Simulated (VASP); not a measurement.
# MnF2 (Pbcn) in VASP: electric field gradients with PBEsol+U

Aim: the electric field gradients of MnF2 with PBEsol+U.

Program: VASP 6.6.1. These are calculated values, not measurements. Logs are shortened: lines on timing, memory, paths and dates and some standing lists are left out, and cuts for length are marked.

## Step 1: The crystal as given

Symmetry: Pbcn, No. 60, orthorhombic system. Conventional cell: a = 4.938 Å, b = 5.807 Å, c = 5.362 Å, α = 90.00°, β = 90.00°, γ = 90.00°. Mn (site symmetry 2) has 6 F at 2.08 to 2.17 Å as nearest neighbours. F (site symmetry 1) has 3 Mn at 2.08 to 2.17 Å as nearest neighbours.

Measurements of this composition are mostly on another form, of space group No. 136.

## Step 2: Electric field gradients, PBEsol+U, collinear spin, typed start

Input file INCAR:

```
SYSTEM = MnF2
PREC = Accurate
ENCUT = 520
EDIFF = 1E-8
ISMEAR = -1
SIGMA = 0.02
LREAL = .False.
LASPH = .True.
NELM = 150
ALGO = Normal
ISIF = 2
LWAVE = .False.
LCHARG = .False.
ISPIN = 2
MAGMOM = -4.2 4.2 4.2 4.2 0 0 0 0 0 0 0 0
LORBIT = 11
LMAXMIX = 4
LDAU = .True.
LDAUTYPE = 2
LDAUL = 2 -1
LDAUU = 3.9 0
LDAUJ = 0 0
LDAUPRINT = 1
GGA = PS
LEFG = .True.
NBANDS = 70
KPAR = 4
```

Input file KPOINTS:

```
regular mesh
0
Gamma
  5 4 4
  0 0 0
```

Input file POSCAR:

```
MnF2
1.0
    4.9377639300      0.0000000000      0.0000000000
    0.0000000000      5.8069670300      0.0000000000
    0.0000000000      0.0000000000      5.3618309700
Mn F
4 8
Direct
    0.0000000000      0.6712421900      0.7500000000
    0.5000000000      0.8287578100      0.2500000000
    0.0000000000      0.3287578100      0.2500000000
    0.5000000000      0.1712421900      0.7500000000
    0.2705727200      0.8952485400      0.9220676400
    0.7705727200      0.6047514600      0.0779323600
    0.2294272800      0.6047514600      0.4220676400
    0.7294272800      0.8952485400      0.5779323600
    0.2705727200      0.1047514600      0.4220676400
    0.7705727200      0.3952485400      0.5779323600
    0.2294272800      0.3952485400      0.9220676400
    0.7294272800      0.1047514600      0.0779323600
```

Potentials or basis: VASP PAW PBE potentials, release 64 (Mn_pv, F).

On the command line:

```sh
$ cat potpaw_PBE.64/Mn_pv/POTCAR potpaw_PBE.64/F/POTCAR > POTCAR
$ mpirun -np 4 vasp_std > vasp.out
```

OUTCAR:

```text
SYSTEM = MnF2
   PREC = Accurate
   ENCUT = 520
   EDIFF = 1E-8
   ISMEAR = -1
   LREAL = .False.
   LASPH = .True.
   NELM = 150
   ISIF = 2
   ISPIN = 2
   LORBIT = 11
   GGA = PS

 ion  position               nearest neighbor table
   1  0.000  0.671  0.750-   5 2.08   8 2.08   7 2.13   6 2.13  10 2.17  11 2.17
   2  0.500  0.829  0.250-   6 2.08   7 2.08   5 2.13   8 2.13   9 2.17  12 2.17
   3  0.000  0.329  0.250-   9 2.08  12 2.08  11 2.13  10 2.13   6 2.17   7 2.17
   4  0.500  0.171  0.750-  10 2.08  11 2.08   9 2.13  12 2.13   5 2.17   8 2.17
   5  0.271  0.895  0.922-   1 2.08   2 2.13   4 2.17
   6  0.771  0.605  0.078-   2 2.08   1 2.13   3 2.17
   7  0.229  0.605  0.422-   2 2.08   1 2.13   3 2.17
   8  0.729  0.895  0.578-   1 2.08   2 2.13   4 2.17
   9  0.271  0.105  0.422-   3 2.08   4 2.13   2 2.17
  10  0.771  0.395  0.578-   4 2.08   3 2.13   1 2.17
  11  0.229  0.395  0.922-   4 2.08   3 2.13   1 2.17
  12  0.729  0.105  0.078-   3 2.08   4 2.13   2 2.17

  LATTYP: Found a simple orthorhombic cell.
 ALAT       =     4.9377639300
 B/A-ratio  =     1.0858824047
 C/A-ratio  =     1.1760317245

  Lattice vectors:

 A1 = (  -4.9377639300,   0.0000000000,   0.0000000000)
 A2 = (   0.0000000000,   0.0000000000,   5.3618309700)
 A3 = (   0.0000000000,   5.8069670300,   0.0000000000)

Analysis of symmetry for initial positions (statically):
=====================================================================
 Subroutine PRICEL returns:
 Original cell was already a primitive cell.

 Routine SETGRP: Setting up the symmetry group for a
 simple orthorhombic supercell.

 Subroutine GETGRP returns: Found  8 space group operations
 (whereof  2 operations were pure point group operations)
 out of a pool of  8 trial point group operations.

The static configuration has the point symmetry S_2 .
 The point group associated with its full space group is D_2h.

Analysis of symmetry for dynamics (positions and initial velocities):
=====================================================================
 Subroutine PRICEL returns:
 Original cell was already a primitive cell.

 Routine SETGRP: Setting up the symmetry group for a
 simple orthorhombic supercell.

 Subroutine GETGRP returns: Found  8 space group operations
 (whereof  2 operations were pure point group operations)
 out of a pool of  8 trial point group operations.

The dynamic configuration has the point symmetry S_2 .
 The point group associated with its full space group is D_2h.

Analysis of structural, dynamic, and magnetic symmetry:
=====================================================================
 Subroutine PRICEL returns:
 Original cell was already a primitive cell.

 Routine SETGRP: Setting up the symmetry group for a
 simple orthorhombic supercell.

 Subroutine GETGRP returns: Found  2 space group operations
 (whereof  1 operations were pure point group operations)
 out of a pool of  8 trial point group operations.

The overall configuration has the point symmetry C_1 .
 The point group associated with its full space group is C_2 .

 Subroutine INISYM returns: Found  2 space group operations
 (whereof  1 operations are pure point group operations),
 and found     1 'primitive' translations

----------------------------------------------------------------------------------------

                                     Primitive cell

  volume of cell :     153.7421

  direct lattice vectors                    reciprocal lattice vectors
     4.937763930  0.000000000  0.000000000     0.202520820  0.000000000  0.000000000
     0.000000000  5.806967030  0.000000000     0.000000000  0.172206936  0.000000000
     0.000000000  0.000000000  5.361830970     0.000000000  0.000000000  0.186503455

  length of vectors
     4.937763930  5.806967030  5.361830970     0.202520820  0.172206936  0.186503455

[... 3609 lines left out ...]
     65       9.0330      0.00000
     66       9.1231      0.00000

 [... further k-points ...]

 [bands above 66 left out]

------------------------ aborting loop because EDIFF is reached ----------------------------------------

  FORCE on cell =-STRESS in cart. coord.  units (eV):
  Direction    XX          YY          ZZ          XY          YZ          ZX
  --------------------------------------------------------------------------------------
  -------------------------------------------------------------------------------------
  Total        0.5236517      0.4210528      0.4311388      0.0000000      0.0000000      0.0005603
  in kB        5.4570795      4.3878762      4.4929846      0.0000000      0.0000000      0.0058389
  external PRESSURE =       4.7793134 kB  Pullay stress =       0.0000000 kB

 VOLUME and BASIS-vectors are now :
 -----------------------------------------------------------------------------
  energy-cutoff  :      520.00
  volume of cell :      153.74
      direct lattice vectors                 reciprocal lattice vectors
     4.937763930  0.000000000  0.000000000     0.202520820  0.000000000  0.000000000
     0.000000000  5.806967030  0.000000000     0.000000000  0.172206936  0.000000000
     0.000000000  0.000000000  5.361830970     0.000000000  0.000000000  0.186503455

 POSITION                                       TOTAL-FORCE (eV/Angst)
 -----------------------------------------------------------------------------------
      0.00000      3.89788      4.02137         0.000000     -0.042304      0.000000
      2.46888      4.81257      1.34046         0.000000      0.040190      0.000000
      0.00000      1.90909      1.34046         0.000000      0.046115      0.000000
      2.46888      0.99440      4.02137         0.000000     -0.059654      0.000000
      1.33602      5.19868      4.94397         0.008439      0.004664     -0.010759
      3.80491      3.51177      0.41786         0.019761     -0.005605     -0.016648
      1.13286      3.51177      2.26306        -0.019761     -0.005605      0.016648
      3.60174      5.19868      3.09878        -0.008439      0.004664      0.010759
      1.33602      0.60829      2.26306         0.018387     -0.023867      0.005255
      3.80491      2.29520      3.09878         0.021712      0.032635      0.015185
      1.13286      2.29520      4.94397        -0.021712      0.032635     -0.015185
      3.60174      0.60829      0.41786        -0.018387     -0.023867     -0.005255
 -----------------------------------------------------------------------------------
    total drift:                               -0.000000     -0.000002      0.000000

  FREE ENERGIE OF THE ION-ELECTRON SYSTEM (eV)
  ---------------------------------------------------
  free  energy   TOTEN  =       -78.3131192515 eV

  energy  without entropy=      -78.3131192515  energy(sigma->0) =      -78.31311925

 Electric field gradients (V/A^2)
---------------------------------------------------------------------
 ion       V_xx      V_yy      V_zz      V_xy      V_xz      V_yz
---------------------------------------------------------------------
   1      -1.362     5.926    -4.565     0.000    -8.615     0.000
   2      -1.444     5.926    -4.482     0.000     8.592     0.000
   3      -1.331     5.894    -4.563     0.000    -8.629    -0.000
   4      -1.439     5.914    -4.474    -0.000     8.588    -0.000
   5      -4.632    -2.741     7.373    38.389    31.456   -10.348
   6      -4.876    -2.773     7.649   -37.903   -31.534   -10.692
   7      -4.876    -2.773     7.649    37.903   -31.534    10.692
   8      -4.632    -2.741     7.373   -38.389    31.456    10.348
   9      -4.450    -2.989     7.439   -37.991    31.308    10.399
  10      -4.897    -2.679     7.576    38.302   -30.931    10.790
  11      -4.897    -2.679     7.576   -38.302   -30.931   -10.790
  12      -4.450    -2.989     7.439    37.991    31.308   -10.399
---------------------------------------------------------------------

 Electric field gradients after diagonalization (V/A^2)
 (convention: |V_zz| > |V_xx| > |V_yy|)
----------------------------------------------------------------------
 ion       V_xx      V_yy      V_zz     asymmetry (V_yy - V_xx)/ V_zz
----------------------------------------------------------------------
   1       5.926     5.799   -11.726       0.011
   2       5.926     5.763   -11.688       0.014
   3       5.894     5.832   -11.726       0.005
   4       5.914     5.764   -11.678       0.013
   5      43.085    13.381   -56.467       0.526
   6      42.569    13.805   -56.374       0.510
   7      42.569    13.805   -56.374       0.510
   8      43.085    13.381   -56.467       0.526
   9      42.727    13.343   -56.070       0.524
  10      42.367    14.005   -56.373       0.503
  11      42.367    14.005   -56.373       0.503
  12      42.727    13.343   -56.070       0.524
----------------------------------------------------------------------

           NMR quadrupolar parameters

 Cq : quadrupolar parameter    Cq=e*Q*V_zz/h
 eta: asymmetry parameters     (V_yy - V_xx)/ V_zz
 Q  : nuclear electric quadrupole moment in mb (millibarn)
----------------------------------------------------------------------
 ion       Cq(MHz)       eta       Q (mb)
----------------------------------------------------------------------
   1      -0.028       0.011       1.000
   2      -0.028       0.014       1.000
   3      -0.028       0.005       1.000
   4      -0.028       0.013       1.000
   5      -0.137       0.526       1.000
   6      -0.136       0.510       1.000
   7      -0.136       0.510       1.000
   8      -0.137       0.526       1.000
   9      -0.136       0.524       1.000
  10      -0.136       0.503       1.000
  11      -0.136       0.503       1.000
  12      -0.136       0.524       1.000
----------------------------------------------------------------------

 total charge

# of ion       s       p       d       tot
------------------------------------------
    1        0.166   6.151   4.953  11.270
    2        0.167   6.152   4.951  11.269
    3        0.167   6.152   4.948  11.268
    4        0.167   6.152   4.950  11.269
    5        1.731   4.362   0.000   6.093
    6        1.731   4.362   0.000   6.094
    7        1.731   4.362   0.000   6.094
    8        1.731   4.362   0.000   6.093
    9        1.731   4.363   0.000   6.094
   10        1.731   4.362   0.000   6.094
   11        1.731   4.362   0.000   6.094
   12        1.731   4.363   0.000   6.094
--------------------------------------------------
tot         14.517  59.505  19.802  93.824

 magnetization (x)

# of ion       s       p       d       tot
------------------------------------------
    1       -0.017  -0.019  -4.623  -4.658
    2        0.020   0.021   4.629   4.671
    3        0.022   0.023   4.634   4.679
    4        0.020   0.022   4.630   4.672
    5        0.002   0.015   0.000   0.017
    6        0.002   0.016   0.000   0.018
    7        0.002   0.016   0.000   0.018
    8        0.002   0.015   0.000   0.017
    9        0.006   0.047   0.000   0.053
   10        0.002   0.020   0.000   0.022
   11        0.002   0.020   0.000   0.022
   12        0.006   0.047   0.000   0.053
--------------------------------------------------
tot          0.071   0.241   9.271   9.583
```

Run time: 7.5 min. Hardware: 4 MPI ranks of Intel Xeon Platinum 8259CL at 2.50GHz (Skylake/Cascade Lake), shared host; peak memory 0.64 GiB.

What came out:

* Free energy: -78.3131 eV
* Pressure: 0.5 GPa
* Largest force: 0.060 eV/Å
* Band gap on the k mesh: 2.84 eV, direct
* Net moment: 10.00 μB per cell
* Site moments: Mn -4.66, +4.67, +4.68; F +0.02, +0.05 μB
* Valence electrons inside the program's atomic spheres: Mn 11.27; F 6.09

Forces in eV/Å, atoms in the order of the input:
```
Mn   0.000 -0.042  0.000
Mn   0.000  0.040  0.000
Mn   0.000  0.046  0.000
Mn   0.000 -0.060  0.000
F    0.008  0.005 -0.011
F    0.020 -0.006 -0.017
F   -0.020 -0.006  0.017
F   -0.008  0.005  0.011
F    0.018 -0.024  0.005
F    0.022  0.033  0.015
F   -0.022  0.033 -0.015
F   -0.018 -0.024 -0.005
```

Stress tensor (GPa, compression positive):
```
0.55 0.00 0.00
0.00 0.44 0.00
0.00 0.00 0.45
```

Electric field gradients, principal values (V/Å²):
```csv
atom,Vxx,Vyy,Vzz
1 Mn,5.799,5.926,-11.726
2 Mn,5.763,5.926,-11.688
3 Mn,5.832,5.894,-11.726
4 Mn,5.764,5.914,-11.678
5 F,13.381,43.085,-56.467
6 F,13.805,42.569,-56.374
7 F,13.805,42.569,-56.374
8 F,13.381,43.085,-56.467
9 F,13.343,42.727,-56.070
10 F,14.005,42.367,-56.373
11 F,14.005,42.367,-56.373
12 F,13.343,42.727,-56.070
```

Eigenvalues of the final occupation matrices:
```
    site  spin  trace               eigenvalues
site 1 d     1   0.17  0.01 0.02 0.02 0.06 0.06
site 1 d     2   4.80  0.95 0.95 0.95 0.98 0.98
site 2 d     1   4.80  0.95 0.95 0.95 0.98 0.98
site 2 d     2   0.17  0.01 0.02 0.02 0.06 0.06
site 3 d     1   4.81  0.95 0.95 0.95 0.98 0.98
site 3 d     2   0.16  0.01 0.01 0.02 0.06 0.06
site 4 d     1   4.80  0.95 0.95 0.95 0.98 0.98
site 4 d     2   0.16  0.01 0.01 0.02 0.06 0.06
```

Caveat: the PAW data sets were made with another functional, which shifts forces and pressure a little; an odd mesh through Γ misses points on the zone boundary, where band edges often lie.
